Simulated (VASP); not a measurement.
## CaF2 (Fluorite): how cutoff and mesh change the relaxed cell

Aim: test the relaxed volume of CaF2 (Fluorite) against cutoff and mesh. The starting structure is a measured crystal structure from the Crystallography Open Database. The first relaxation on each setting starts from this cell expanded by 3 % in volume.

Method: Kohn-Sham DFT with plane waves and PAW; PBEsol, in VASP 6.6.1.

### 1. The structure

It takes space group Fm-3m (No. 225, cubic). The conventional cell has a = 5.462 Å, b = 5.462 Å, c = 5.462 Å, α = 90.00°, β = 90.00°, γ = 90.00°. Ca has 8 F at 2.37 Å nearest. F has 4 Ca at 2.37 Å nearest. Farther neighbours and most contacts between anions are not listed.

### 2. Reference relaxation

This run starts from the cell of an earlier relaxation, which isn't shown; the restart sets up the plane waves anew.

INCAR

```
SYSTEM = CaF2
PREC = Accurate
ENCUT = 520
EDIFF = 1E-06
NELM = 100
ISMEAR = 0
SIGMA = 0.03
LREAL = .FALSE.
ALGO = Normal
GGA = PS
NBANDS = 18
LORBIT = 11
LWAVE = .FALSE.
LCHARG = .FALSE.
KPAR = 8
IBRION = 2
NSW = 50
ISIF = 3
EDIFFG = -0.006
```

POSCAR

```
CaF2
1.0
    0.0000000000      2.7136997625      2.7136997625
    2.7136997625      0.0000000000      2.7136997625
    2.7136997625      2.7136997625      0.0000000000
Ca F
1 2
Direct
    0.0000000000      0.0000000000      0.0000000000
    0.7500000000      0.7500000000      0.7500000000
    0.2500000000      0.2500000000      0.2500000000
```

KPOINTS

```
Automatic mesh
0
Gamma
8 8 8
0 0 0
```

Potentials, in the order of the species: Ca_sv and F (PBE family, release 64).

The run is started by

```bash
> mpirun -np 8 vasp_std
```

The program printed:

```text
[banner, memory and clock lines left out]
running    8 mpi-ranks, on    1 nodes
 distrk:  each k-point on    1 cores,    8 groups
 distr:  one band on    1 cores,    1 groups

 POSCAR found type information on POSCAR CaF
 POSCAR found :  2 types and       3 ions
|                                                                             |
|           W    W    AA    RRRRR   N    N  II  N    N   GGGG   !!!           |
|           W    W   A  A   R    R  NN   N  II  NN   N  G    G  !!!           |
|           W    W  A    A  R    R  N N  N  II  N N  N  G       !!!           |
|           W WW W  AAAAAA  RRRRR   N  N N  II  N  N N  G  GGG   !            |
|           WW  WW  A    A  R   R   N   NN  II  N   NN  G    G                |
|           W    W  A    A  R    R  N    N  II  N    N   GGGG   !!!           |
|                                                                             |
|     For optimal performance we recommend to set                             |
|       NCORE = 2 up to number-of-cores-per-socket                            |
|     NCORE specifies how many cores store one orbital (NPAR=cpu/NCORE).      |
|     This setting can greatly improve the performance of VASP for DFT.       |
|     The default, NCORE=1 might be grossly inefficient on modern             |
|     multi-core architectures or massively parallel machines. Do your        |
|     Unfortunately you need to use the default for GW and RPA                |
|     calculations (for HF NCORE is supported but not extensively tested      |
|     yet).                                                                   |
|                                                                             |

|                                                                             |
|               ----> ADVICE to this user running VASP <----                  |
|                                                                             |
|     You enforced a specific xc type in the INCAR file but a different       |
|     [... a line on the potential file left out ...]
|     I HOPE YOU KNOW WHAT YOU ARE DOING!                                     |
|                                                                             |

 LDA part: xc-table for (Slater+PW92), standard interpolation
 POSCAR, INCAR and KPOINTS ok, starting setup
 FFT: planning ... GRIDC
 FFT: planning ... GRID_SOFT
 FFT: planning ... GRID
 WAVECAR not read
 entering main loop
       N       E                     dE             d eps       ncg     rms          rms(c)
DAV:   1     0.219402879797E+03    0.21940E+03   -0.13527E+04  1044   0.135E+03
DAV:   2    -0.790243799834E+01   -0.22731E+03   -0.22053E+03  1284   0.364E+02
DAV:   3    -0.186012850478E+02   -0.10699E+02   -0.10669E+02  1144   0.846E+01
DAV:   4    -0.189804939331E+02   -0.37921E+00   -0.37888E+00  1690   0.125E+01
DAV:   5    -0.189839482082E+02   -0.34543E-02   -0.34540E-02  1172   0.132E+00    0.738E+00
DAV:   6    -0.178992907483E+02    0.10847E+01   -0.48225E+00  1094   0.155E+01    0.303E+00
DAV:   7    -0.178875250852E+02    0.11766E-01   -0.13356E-01  1258   0.343E+00    0.165E+00
DAV:   8    -0.178965715817E+02   -0.90465E-02   -0.31638E-02  1290   0.201E+00    0.176E-01
DAV:   9    -0.178996582538E+02   -0.30867E-02   -0.71383E-03  1290   0.595E-01    0.137E-01
DAV:  10    -0.179003303646E+02   -0.67211E-03   -0.14279E-03  1108   0.309E-01    0.151E-02
DAV:  11    -0.179003397535E+02   -0.93889E-05   -0.45425E-05  1444   0.557E-02    0.713E-03
DAV:  12    -0.179003456788E+02   -0.59253E-05   -0.12810E-05  1218   0.266E-02    0.418E-03
DAV:  13    -0.179003454160E+02    0.26278E-06   -0.23407E-06  1142   0.122E-02
   1 F= -.17900345E+02 E0= -.17900345E+02  d E =-.179003E+02
 curvature:   0.00 expect dE= 0.000E+00 dE for cont linesearch  0.000E+00
 trial: gam= 0.00000 g(F)=  0.215E-47 g(S)=  0.847E-08 ort = 0.000E+00 (trialstep = 0.100E+01)
 search vector abs. value=  0.857E-08
 reached required accuracy - stopping structural energy minimisation
```

It took 5.8 s on 8 MPI ranks of Intel Xeon Platinum 8375C at 2.90GHz (Ice Lake), shared host; peak memory 1.4 GiB.

The logs omit lines about the potential files and the build; timing stands in the text.

From OUTCAR (step 2):

```text
ion  position               nearest neighbor table
   1  0.000  0.000  0.000-   2 2.35   3 2.35   2 2.35   2 2.35   2 2.35   3 2.35   3 2.35   3 2.35

  LATTYP: Found a face centered cubic cell.
 ALAT       =     5.4273995250

 Subroutine GETGRP returns: Found 48 space group operations
 (whereof 48 operations were pure point group operations)

The static configuration has the point symmetry O_h .

 Found     29 irreducible k-points:

   k-points           NKPTS =     29   k-points in BZ     NKDIM =     29   number of bands    NBANDS=     18

   dimension x,y,z NGX =    30 NGY =   30 NGZ =   30
   dimension x,y,z NGXF=    60 NGYF=   60 NGZF=   60

   ENCUT  =  520.0 eV  38.22 Ry    6.18 a.u.   7.14  7.14  7.14*2*pi/ulx,y,z

   NELECT =      24.0000    total number of electrons

 k-points in reciprocal lattice and weights: Automatic mesh
   0.00000000  0.00000000  0.00000000       0.002
   0.12500000  0.00000000  0.00000000       0.016
   0.25000000  0.00000000  0.00000000       0.016
   0.37500000  0.00000000  0.00000000       0.016
   0.50000000  0.00000000  0.00000000       0.008
   0.12500000  0.12500000  0.00000000       0.012
   0.25000000  0.12500000  0.00000000       0.047
   0.37500000  0.12500000  0.00000000       0.047
   0.50000000  0.12500000  0.00000000       0.047
[...]
-0.37500000  0.50000000  0.12500000       0.023
  -0.25000000  0.50000000  0.25000000       0.012

 average (electrostatic) potential at core
       1 -45.4485       2 -76.6891       3 -76.6891

 E-fermi :  -0.7285

 k-point     1 :       0.0000    0.0000    0.0000
  band No.  band energies     occupation
    ...
      8      -3.1875      2.00000
      9      -3.1875      2.00000
     10      -1.2424      2.00000
     11      -1.2424      2.00000
     12      -1.2424      2.00000
     13       6.2214      0.00000
     14       8.2106      0.00000
     15       8.2106      0.00000
     16      10.3942      0.00000
     17      10.3942      0.00000
    ...

 k-point     2 :       0.1250    0.0000    0.0000
  band No.  band energies     occupation
    ...
      8      -3.1137      2.00000
      9      -3.0511      2.00000
     10      -1.4326      2.00000
     11      -1.3172      2.00000
     12      -1.3172      2.00000
     13       6.6292      0.00000
     14       8.2465      0.00000
     15       8.2465      0.00000
     16      10.2370      0.00000
     17      10.3512      0.00000
    ...

 k-point     3 :       0.2500    0.0000    0.0000
  band No.  band energies     occupation
    ...
      8      -2.9206      2.00000
      9      -2.7285      2.00000
     10      -1.8295      2.00000
     11      -1.5065      2.00000
     12      -1.5065      2.00000
     13       7.5474      0.00000
     14       8.3315      0.00000
     15       8.3315      0.00000
     16       9.9795      0.00000
     17      10.2477      0.00000
    ...

  Total       -0.0004189     -0.0004189     -0.0004189     -0.0000000      0.0000000      0.0000000
  in kB       -0.0167932     -0.0167932     -0.0167932     -0.0000000      0.0000000      0.0000000
  external PRESSURE =      -0.0167932 kB  Pullay stress =       0.0000000 kB

  energy-cutoff  :      520.00
  volume of cell :       39.97
      direct lattice vectors                 reciprocal lattice vectors
     0.000000000  2.713699763  2.713699763    -0.184250302  0.184250302  0.184250302
     2.713699763  0.000000000  2.713699763     0.184250302 -0.184250302  0.184250302
     2.713699763  2.713699763  0.000000000     0.184250302  0.184250302 -0.184250302

 POSITION                                       TOTAL-FORCE (eV/Angst)
 -----------------------------------------------------------------------------------
      0.00000      0.00000      0.00000        -0.000000     -0.000000     -0.000000
      4.07055      4.07055      4.07055         0.000000     -0.000000      0.000000
      1.35685      1.35685      1.35685        -0.000000      0.000000     -0.000000
 -----------------------------------------------------------------------------------
    total drift:                                0.000000     -0.000000      0.000000

  FREE ENERGIE OF THE ION-ELECTRON SYSTEM (eV)
  ---------------------------------------------------
  free  energy   TOTEN  =       -17.9003454160 eV

  energy  without entropy=      -17.9003454160  energy(sigma->0) =      -17.90034542

 reached required accuracy - stopping structural energy minimisation

 total charge
# of ion       s       p       d       tot
------------------------------------------
    1        2.023   5.870   0.229   8.121
    2        1.731   4.378   0.000   6.109
    3        1.731   4.378   0.000   6.109
--------------------------------------------------
tot          5.485  14.626   0.229  20.340

[... 3 further parts left out ...]
```

CONTCAR:

```
CaF2
   1.00000000000000
     0.0000000000000000    2.7136997625000001    2.7136997625000001
     2.7136997625000001    0.0000000000000000    2.7136997625000001
     2.7136997625000001    2.7136997625000001    0.0000000000000000
  Ca              F
     1     2
Direct
     0.0000000000000000    0.0000000000000000    0.0000000000000000
     0.7500000000000000    0.7500000000000000    0.7500000000000000
     0.2500000000000000    0.2500000000000000    0.2500000000000000
```

The PAW data sets were made with PBE, which is usual practice but a small mismatch for other functionals. The run keeps the 48 symmetry operations of its start, so it cannot find a distortion of lower symmetry.

The reference relaxation ends at 13.323 Å³ an atom. Pressures at 0.985 and 1.015 times this volume, from two more relaxations that aren't shown, give a bulk modulus of 87.8 GPa.

### 3. Relaxation with a cutoff of 400 eV

Against step 2 the input has ENCUT = 400. This run starts from the cell of an earlier relaxation, which isn't shown; the restart sets up the plane waves anew.

Edit INCAR of step 2 so:

```diff
@@ -2,3 +2,3 @@
 PREC = Accurate
-ENCUT = 520
+ENCUT = 400
 EDIFF = 1E-06
```

POSCAR

```
CaF2
1.0
    0.0000000000      2.6709876705      2.6709876705
    2.6709876705      0.0000000000      2.6709876705
    2.6709876705      2.6709876705      0.0000000000
Ca F
1 2
Direct
    0.0000000000      0.0000000000      0.0000000000
    0.7500000000      0.7500000000      0.7500000000
    0.2500000000      0.2500000000      0.2500000000
```

KPOINTS is that of step 2.

The run is started by

```bash
> mpirun -np 8 vasp_std
```

The program printed:

```text
[banner, memory and clock lines left out]
running    8 mpi-ranks, on    1 nodes
[...]
[... a notice as in an earlier step ...]

 [... a notice as in an earlier step ...]

 LDA part: xc-table for (Slater+PW92), standard interpolation
 POSCAR, INCAR and KPOINTS ok, starting setup
[...]
entering main loop
       N       E                     dE             d eps       ncg     rms          rms(c)
DAV:   1     0.185879392853E+03    0.18588E+03   -0.11906E+04  1044   0.112E+03
DAV:   2    -0.105960902641E+02   -0.19648E+03   -0.19260E+03  1262   0.328E+02
DAV:   3    -0.186868668908E+02   -0.80908E+01   -0.80695E+01  1160   0.725E+01
DAV:   4    -0.189324161284E+02   -0.24555E+00   -0.24534E+00  1662   0.102E+01
[...]
DAV:  11    -0.179105945936E+02   -0.10196E-04   -0.56664E-05  1350   0.639E-02    0.670E-03
DAV:  12    -0.179105997837E+02   -0.51901E-05   -0.13988E-05  1284   0.286E-02    0.418E-03
DAV:  13    -0.179105995320E+02    0.25168E-06   -0.29190E-06  1190   0.136E-02
   1 F= -.17910600E+02 E0= -.17910600E+02  d E =-.179106E+02
[... from here on, the cycles between the ionic steps are left out ...]
   2 F= -.17914417E+02 E0= -.17914417E+02  d E =-.381737E-02
   3 F= -.17925958E+02 E0= -.17925958E+02  d E =-.153583E-01
   4 F= -.17925952E+02 E0= -.17925952E+02  d E =-.153529E-01
   5 F= -.17925953E+02 E0= -.17925953E+02  d E =-.200464E-06
   6 F= -.17925953E+02 E0= -.17925953E+02  d E =-.942666E-06
   7 F= -.17925953E+02 E0= -.17925953E+02  d E =0.145249E-06
   8 F= -.17925953E+02 E0= -.17925953E+02  d E =0.978298E-07
   9 F= -.17925953E+02 E0= -.17925953E+02  d E =0.262648E-07
  10 F= -.17925953E+02 E0= -.17925953E+02  d E =-.905970E-07
  11 F= -.17925954E+02 E0= -.17925954E+02  d E =-.302060E-06
  12 F= -.17925954E+02 E0= -.17925954E+02  d E =-.703814E-06
  13 F= -.17925955E+02 E0= -.17925955E+02  d E =-.143735E-05
  14 F= -.17925956E+02 E0= -.17925956E+02  d E =-.252520E-05
[...]
reached required accuracy - stopping structural energy minimisation
```

Wall time 25 s (8 MPI ranks); peak memory 1.5 GiB.

OUTCAR, selected parts (step 3):

```text
  Total       -0.0157984     -0.0157984     -0.0157984      0.0000000      0.0000000      0.0000000
  in kB       -0.6829045     -0.6829045     -0.6829045      0.0000000      0.0000000      0.0000000
  external PRESSURE =      -0.6829045 kB  Pullay stress =       0.0000000 kB

 POSITION                                       TOTAL-FORCE (eV/Angst)
 -----------------------------------------------------------------------------------
      0.00000      0.00000      0.00000        -0.000000     -0.000000      0.000000
      3.96950      3.96950      3.96950         0.000000      0.000000      0.000000
      1.32317      1.32317      1.32317        -0.000000     -0.000000     -0.000000
 -----------------------------------------------------------------------------------
    total drift:                                0.000000      0.000000      0.000000

  FREE ENERGIE OF THE ION-ELECTRON SYSTEM (eV)
  ---------------------------------------------------
  free  energy   TOTEN  =       -17.9259559014 eV

  energy  without entropy=      -17.9259559014  energy(sigma->0) =      -17.92595590

[... 2 parts as in an earlier step ...]

[... 2 further parts left out ...]
[key lines of the parts left out:]
E-fermi :  -0.3336
```

Logs of long relaxations may skip ionic steps without a mark.

With a cutoff of 400 eV the cell ends at 12.355 Å³ an atom, -7.26 % from the reference, and since the restart alone still moved it by -2.7 % it may not have settled; the bulk modulus is 115.9 GPa against 87.8 GPa.

### 4. Relaxation with a 4×4×4 mesh

Against step 2 the input has a 4×4×4 mesh. This run starts from the cell of an earlier relaxation, which isn't shown; the restart sets up the plane waves anew.

Edit INCAR of step 3 so:

```diff
@@ -2,3 +2,3 @@
 PREC = Accurate
-ENCUT = 400
+ENCUT = 520
 EDIFF = 1E-06
```

POSCAR

```
CaF2
1.0
    0.0000000000      2.7136295452      2.7136295452
    2.7136295452      0.0000000000      2.7136295452
    2.7136295452      2.7136295452      0.0000000000
Ca F
1 2
Direct
    0.0000000000      0.0000000000      0.0000000000
    0.7500000000      0.7500000000      0.7500000000
    0.2500000000      0.2500000000      0.2500000000
```

KPOINTS

```
Automatic mesh
0
Gamma
4 4 4
0 0 0
```

The run is started by

```bash
> mpirun -np 8 vasp_std
```

The program printed:

```text
[... set-up lines as in an earlier step ...]
 entering main loop
       N       E                     dE             d eps       ncg     rms          rms(c)
DAV:   1     0.207524433995E+03    0.20752E+03   -0.13811E+04   288   0.136E+03
DAV:   2    -0.877482705940E+01   -0.21630E+03   -0.20963E+03   362   0.354E+02
DAV:   3    -0.186034092820E+02   -0.98286E+01   -0.98050E+01   320   0.805E+01
DAV:   4    -0.189807139395E+02   -0.37730E+00   -0.37694E+00   472   0.120E+01
[...]
DAV:  11    -0.179004932342E+02   -0.79744E-05   -0.67506E-05   384   0.722E-02    0.537E-03
DAV:  12    -0.179004980742E+02   -0.48400E-05   -0.94079E-06   294   0.257E-02    0.293E-03
DAV:  13    -0.179004979140E+02    0.16016E-06   -0.15751E-06   308   0.102E-02
   1 F= -.17900498E+02 E0= -.17900498E+02  d E =-.179005E+02
[...]
reached required accuracy - stopping structural energy minimisation
```

The job ended after 3.8 s (8 MPI ranks; peak memory 1.3 GiB; 24 s of CPU time).

Parts of OUTCAR (step 4):

```text
  Total        0.0030813      0.0030813      0.0030813      0.0000000      0.0000000      0.0000000
  in kB        0.1235291      0.1235291      0.1235291      0.0000000      0.0000000      0.0000000
  external PRESSURE =       0.1235291 kB  Pullay stress =       0.0000000 kB

 POSITION                                       TOTAL-FORCE (eV/Angst)
 -----------------------------------------------------------------------------------
      0.00000      0.00000      0.00000         0.000000     -0.000000     -0.000000
      4.07044      4.07044      4.07044        -0.000000      0.000000     -0.000000
      1.35681      1.35681      1.35681         0.000000     -0.000000      0.000000
 -----------------------------------------------------------------------------------
    total drift:                                0.000000     -0.000000      0.000000

  FREE ENERGIE OF THE ION-ELECTRON SYSTEM (eV)
  ---------------------------------------------------
  free  energy   TOTEN  =       -17.9004979140 eV

  energy  without entropy=      -17.9004979140  energy(sigma->0) =      -17.90049791

[... 1 part as in an earlier step ...]

[... 3 further parts left out ...]
[key lines of the parts left out:]
E-fermi :  -0.7277
```

With a 4×4×4 mesh the cell ends at 13.322 Å³ an atom, -0.01 % from the reference; the bulk modulus is 87.4 GPa against 87.8 GPa.

(Continued in part 2 of 2.)

[Lines on the potential files, build, host, timing and source positions are cut from VASP's logs without a mark.]

[Logs are printed without paths, hosts, clocks, repeated set-up lines and the standing remarks that a program may print on its own settings, such as how far it seeks lower states.]

[Hosts, paths, dates, database ids (printed as entryN), source tags and the programs' standing remarks are cut or masked in the printed files.]
